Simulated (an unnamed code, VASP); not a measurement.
# GeS (Pnma): VASP beside the unnamed code, part 2 of 2

Wanted: the spread between two codes on one cell, functional and k mesh. The cell is taken from a series of runs on this material, whose earlier steps may have relaxed, scaled, displaced or heated it; both programs get it as it stands.

VASP 6.6.1 and the unnamed code.

So far: Starting point; VASP: relaxation of cell and atoms, PBE.

## 3. The unnamed code: relaxation of cell and atoms, PBE

Level of this step: the unnamed code beside VASP: Kohn-Sham DFT, plane waves, PBE (unnamed code).

The unnamed code runs on its default PAW (the set named soft_2) files.

The same cell, functional and mesh now go to the unnamed code.

Contents of input.yaml:

```yaml
crystal:
  lattice:
    - [10.7807516, 0.0, 0.0]
    - [0.0, 3.6031404, 0.0]
    - [0.0, 0.0, 4.5231251]
  atoms:
    - { symbol: Ge, position: [0.87224634, 0.25, 0.36689105] }
    - { symbol: Ge, position: [0.12775366, 0.75, 0.63310895] }
    - { symbol: Ge, position: [0.62775366, 0.75, 0.86689105] }
    - { symbol: Ge, position: [0.37224634, 0.25, 0.13310895] }
    - { symbol: S, position: [0.65483072, 0.25, 0.51478817] }
    - { symbol: S, position: [0.34516928, 0.75, 0.48521183] }
    - { symbol: S, position: [0.84516928, 0.75, 0.01478817] }
    - { symbol: S, position: [0.15483072, 0.25, 0.98521183] }
basis:
  ecutwfc: 420
  xc_grid: 2
hamiltonian:
  xc: pbe
kpoints:
  mp_grid: { grid: [3, 8, 6] }
scf:
  occupations: { method: fixed }
  max_iter: 100
relax:
  f_tol: 0.005
  max_steps: 60
  cell: {}
output:
  forces: true
  stress: true
checkpoint:
  write: "../cell.run"
  compress: false
  write_wavefunctions: false
  write_every: 100000
```

Run with:

```
> dft run input.yaml --threads 4 --pin off --max-ram 9420MiB --backend cpu --events-out ev --progress --plain --runs-dir out
```

Numbers of over 12 decimals in the logs are rounded to 6 here.

Output:

```text
Engine: dft, aarch64-unknown-linux-gnu
Pseudopotentials: kind: paw
Pseudopotential: Ge, paw, valence charge 14, recommended cutoff 420 eV (normal), Ge.paw
Pseudopotential: S, paw, valence charge 6, recommended cutoff 420 eV (normal), S.paw
Functional definition: PBE
  parameter kappa = 0.804
  parameter beta = 0.066725
  exchange = pbe_x(kappa = kappa, mu = beta*pi^2/3)
  correlation = pbe_c(beta = beta)
Crystal: 8 atoms, lattice volume = 175.699 Å³
Basis set: ecut = 420 eV, 3451 PW (Γ), exchange–correlation on 150×50×64 points (8 copies of the dense FFT grid, shifted against one another)
Bands: 48, of which v1, the nominal top of the filled ones, is band 40 counted from 1 (39 counted from 0)
Symmetry: 8 space group operations
Space group: Pnma (ITA 62), of the structure as read, at distance tolerance 5.6e-5 Å
k-points: 40 of 144
Non-local potential: Ge, projectors of the file, l = 0: 2, l = 1: 2, l = 2: 3, l = 3: 1
Non-local potential: S, projectors of the file, l = 0: 2, l = 1: 2, l = 2: 2
PAW form: soft (Blöchl's): semilocal exchange-correlation on the pseudo side does not see the compensation charge
PAW one-centre angular grid: Ge, 590 points (default); XC on 64 Gauss nodes
PAW one-centre angular grid: S, 110 points (default); XC on 64 Gauss nodes
Initial density: superposition of atomic densities (neutral atoms: chi_scale 0, normalization atom), corrected by the library's trained network
Initial wavefunctions: pseudopotential atomic-orbital guess
Functional: x = pbe(κ = 0.804, μ = 0.219515), c = pbe(β = 0.066725)
SCF iter   1: F=—  HF=-20790.295991 eV  |F-HF|=—  |Δ(HF+E_count)|=         —  Δρ=2.06e-3  dr2=1.46e-2  ethr=1.77e-3  ⟨swp⟩=5.0  Hψ=6301  notcnv=0  defer=210
preconditioner: auto → Resta (q_TF=auto, 2.393 Å⁻¹)  ε∞=2.9  [insulator: Δε(μ)=1.115 eV  Ē_g=18.164 eV  n_scr=44 (ndim 8)  ℏωp=25.1 eV  f_vac=0.000  ε∞_Penn≈2.9]
SCF iter   2: F=—  HF=-20790.290981 eV  |F-HF|=—  |Δ(HF+E_count)|=   5.01e-3  Δρ=8.37e-4  dr2=1.36e-3  ethr=1.82e-5  ⟨swp⟩=2.5  Hψ=2867  notcnv=0  defer=236
SCF iter   3: F=—  HF=-20790.291226 eV  |F-HF|=—  |Δ(HF+E_count)|=   2.45e-4  Δρ=3.17e-4  dr2=1.57e-4  ethr=1.71e-6  ⟨swp⟩=3.0  Hψ=3479  notcnv=0  defer=200
automatic band count: iteration 3 solves 47 bands in place of 48: the levels show a gap, and the empty bands left out lie too high to hold charge; the band table lists the bands solved (type scf.n_extra_bands for more)
SCF iter   4: F=—  HF=-20790.291325 eV  |F-HF|=—  |Δ(HF+E_count)|=   9.89e-5  Δρ=1.13e-4  dr2=1.80e-5  ethr=1.97e-7  ⟨swp⟩=2.0  Hψ=3400  notcnv=0  defer=116
SCF iter   5: F=—  HF=-20790.291151 eV  |F-HF|=—  |Δ(HF+E_count)|=   1.74e-4  Δρ=2.93e-5  dr2=1.53e-6  ethr=2.25e-8  ⟨swp⟩=2.0  Hψ=3400  notcnv=0  defer=83
SCF iter   6: F=—  HF=-20790.291152 eV  |F-HF|=—  |Δ(HF+E_count)|=   1.43e-6  Δρ=9.15e-6  dr2=1.19e-7  ethr=1.91e-9  ⟨swp⟩=3.0  Hψ=3400  notcnv=0  defer=83
SCF iter   7: F=-20790.291152 eV  HF=-20790.291152 eV  |F-HF|=2.98e-9  |Δ(HF+E_count)|=   1.97e-7  Δρ=1.56e-6  dr2=4.61e-9  ethr=1.25e-10  ⟨swp⟩=4.0  Hψ=5904  notcnv=0
SCF 1 converged in 7 iterations: F = -20790.291152 eV  dr2 = 4.61e-9
  greatest PAW one-centre occupation: 0.998 electrons in one spin orbital (limit 2), on the Ge atom at site 1 (counted from 0), in its partial waves of l = 2
relax step   1: F+E_penalty+E_count = -20790.29115241 eV  Δ(F+E_penalty+E_count) = +0.000e0 eV  max|allowed force component| = 2.105e-1 eV/Å  Δτ_max = 0.0000 Å  P = +1.663 GPa  Ω = 175.699 Å³  (7 SCF iters, dr2 threshold 1.00e-7 eV, accepted)
[...]
relax step   5: F+E_penalty+E_count = -20790.32600259 eV  Δ(F+E_penalty+E_count) = -4.291e-4 eV  max|allowed force component| = 1.449e-2 eV/Å  Δτ_max = 0.0060 Å  P = +0.020 GPa  Ω = 176.143 Å³  energy of the carried Pulay correction = -4.984e-5 eV  (5 SCF iters, dr2 threshold 2.73e-8 eV, accepted)
[...]
relax step   6: F+E_penalty+E_count = -20790.32629872 eV  Δ(F+E_penalty+E_count) = -2.961e-4 eV  max|allowed force component| = 8.044e-3 eV/Å  Δτ_max = 0.0100 Å  P = +0.020 GPa  Ω = 176.245 Å³  energy of the carried Pulay correction = -6.122e-5 eV  (6 SCF iters, dr2 threshold 1.78e-8 eV, accepted)
[...]
relax step   7: F+E_penalty+E_count = -20790.32637887 eV  Δ(F+E_penalty+E_count) = -8.016e-5 eV  max|allowed force component| = 2.241e-3 eV/Å  Δτ_max = 0.0050 Å  P = +0.002 GPa  Ω = 176.392 Å³  energy of the carried Pulay correction = -7.773e-5 eV  (6 SCF iters, dr2 threshold 4.04e-9 eV, accepted)
[...]
relax step   8: F+E_penalty+E_count = -20790.32646946 eV  Δ(F+E_penalty+E_count) = -9.058e-5 eV  max|allowed force component| = 2.248e-3 eV/Å  Δτ_max = 0.0000 Å  P = +0.002 GPa  Ω = 176.392 Å³  stress off target by 1.63e-2 GPa  SCF on the basis re-selected at this cell (its energy is not comparable with the rows above)  (7 SCF iters)
basis re-selected at this cell: Δ(F+E_penalty+E_count) = -9.058e-5 eV, ΔP = +0.000 GPa vs the last step (what re-selecting the basis moved, of the pressure what is left beyond the Pulay correction that the steps carried, after the strain that the cell walked since its last selection, with what the two solves' SCF thresholds leave and, on support functions, any second-order correction that the steps lacked; it is no measure of the basis error at this ecutwfc). The dense FFT grid was sized anew with the basis: this SCF ran on 75×25×30 points, the steps before it on 75×25×32, so part of this shift can come from that change (see relax.cell in the input reference). [rest of the remark cut]
SCF converged after 7 iterations
Free energy (F): -20790.326469 eV
Harris-Foulkes:  -20790.326469 eV  (|F-HF|=1.82e-11)
Internal energy: -20790.326469 eV  (E = F + TS)
E sigma→0 (E₀):  -20790.326469 eV
Fermi energy:    6.676812 eV
--- Per-component energies (eV) ---
  E_band       = -664.950673
  E_kinetic    = 861.093118
  E_local      = -10567.775388  (includes V_loc(G=0)·N_el)
  E_nonlocal   = 1771.410179
  E_hartree    = 4554.631751
  E_xc         = -687.759562
  E_vxc        = -603.231346  (∫ρ·V_xc dr)
  E_paw        = -10461.292358  (= ΣΔE_a)
  E_vpaw       = -1235.711993  (= ΣTr[D̂ρ^β])
  E_aug_tail   = 0.001247  (compensation charges beyond the density's cutoff)
  E_ewald      = -6260.635456
  E_smearing   = -0.000000  (= −TS)
  E_closure    = -0.000000  (closes the sum)
  Σ components = -20790.326469   (vs F -20790.326469, Δ=0.00e0)
--- Forces (eV/Å), atoms counted from 1 ---
  atom   1  Ge    -0.00053170     0.00000000     0.00141138
  atom   2  Ge     0.00053170     0.00000000    -0.00141138
  atom   3  Ge     0.00053170     0.00000000     0.00141138
  atom   4  Ge    -0.00053170     0.00000000    -0.00141138
  atom   5  S      0.00224817     0.00000000    -0.00070222
  atom   6  S     -0.00224817     0.00000000     0.00070222
  atom   7  S     -0.00224817     0.00000000    -0.00070222
  atom   8  S      0.00224817     0.00000000     0.00070222
  max |Σ_I F_I| component: 4.34e-19 eV/Å
--- Stress (GPa, compression-positive) ---
       -0.015652       0.000000       0.000000
        0.000000       0.016331       0.000000
        0.000000       0.000000       0.005393
  P = ⅓ Tr σ = 0.0020 GPa (0.020 kbar)
--- Relaxed structure (7 steps of the walk, 7 accepted, 1 SCFs on fresh bases) ---
  F+E_penalty+E_count = -20790.32646946 eV   max|allowed force component| = 2.248e-3 eV/Å   (the final SCF, on the basis selected at the relaxed cell)
  cell:  # Å, volume = 176.3921 Å³
    - [10.793014, 0.0, 0.0]
    - [0.0, 3.664599, 0.0]
    - [0.0, 0.0, 4.459744]
  atoms:
    - { symbol: Ge, position: [0.873897, 0.25, 0.364721] }
    - { symbol: Ge, position: [0.126103, 0.75, 0.635279] }
    - { symbol: Ge, position: [0.626103, 0.75, 0.864721] }
    - { symbol: Ge, position: [0.373897, 0.25, 0.135279] }
    - { symbol: S, position: [0.653012, 0.25, 0.502870] }
    - { symbol: S, position: [0.346988, 0.75, 0.497130] }
    - { symbol: S, position: [0.846988, 0.75, 0.00287033] }
    - { symbol: S, position: [0.153012, 0.25, 0.997130] }
```

Elapsed: 40 s, on 4 threads of Arm Neoverse V1, shared host; peak memory 0.68 GiB.

## 4. Differences

Known differences besides the potentials themselves: fixed occupations in the unnamed code, narrow Gaussian smearing in VASP; the cutoff is 420 eV in the unnamed code and 500 eV in VASP; the unnamed code adds a Pulay correction to the stress that steers its cell, VASP none. Total energies have different zeros and are not compared.

The two programs side by side:

| quantity | unnamed code | VASP | difference |
| --- | --- | --- | --- |
| volume (Å³) | 176.39 | 175.66 | +0.42 % |
| edge a after relaxation, in the typed setting (Å) | 10.793 | 10.772 | +0.19 % |
| edge b after relaxation, in the typed setting (Å) | 3.665 | 3.663 | +0.03 % |
| edge c after relaxation, in the typed setting (Å) | 4.460 | 4.451 | +0.20 % |

## 5. Outcome

- difference in volume (relaxation of cell and atoms, PBE): 0.42 %

**Reading.** The difference in volume is 0.42 % (relaxation of cell and atoms, PBE), within the 1.2 % picked in this series as the mark of a large difference, as far as the stopping tolerances let one tell. How closely two codes agree says nothing of how well the functional describes the real material.

[Lines on the potential files, build, host, timing and source positions are cut from VASP's logs without a mark.]

[Logs are printed without paths, hosts, clocks, repeated set-up lines and the standing remarks that a program may print on its own settings, such as how far it seeks lower states.]

[Hosts, paths, dates, database ids (printed as entryN), source tags and the programs' standing remarks are cut or masked in the printed files.]

[VASP runs that did not converge can be left out without a line of their own.]
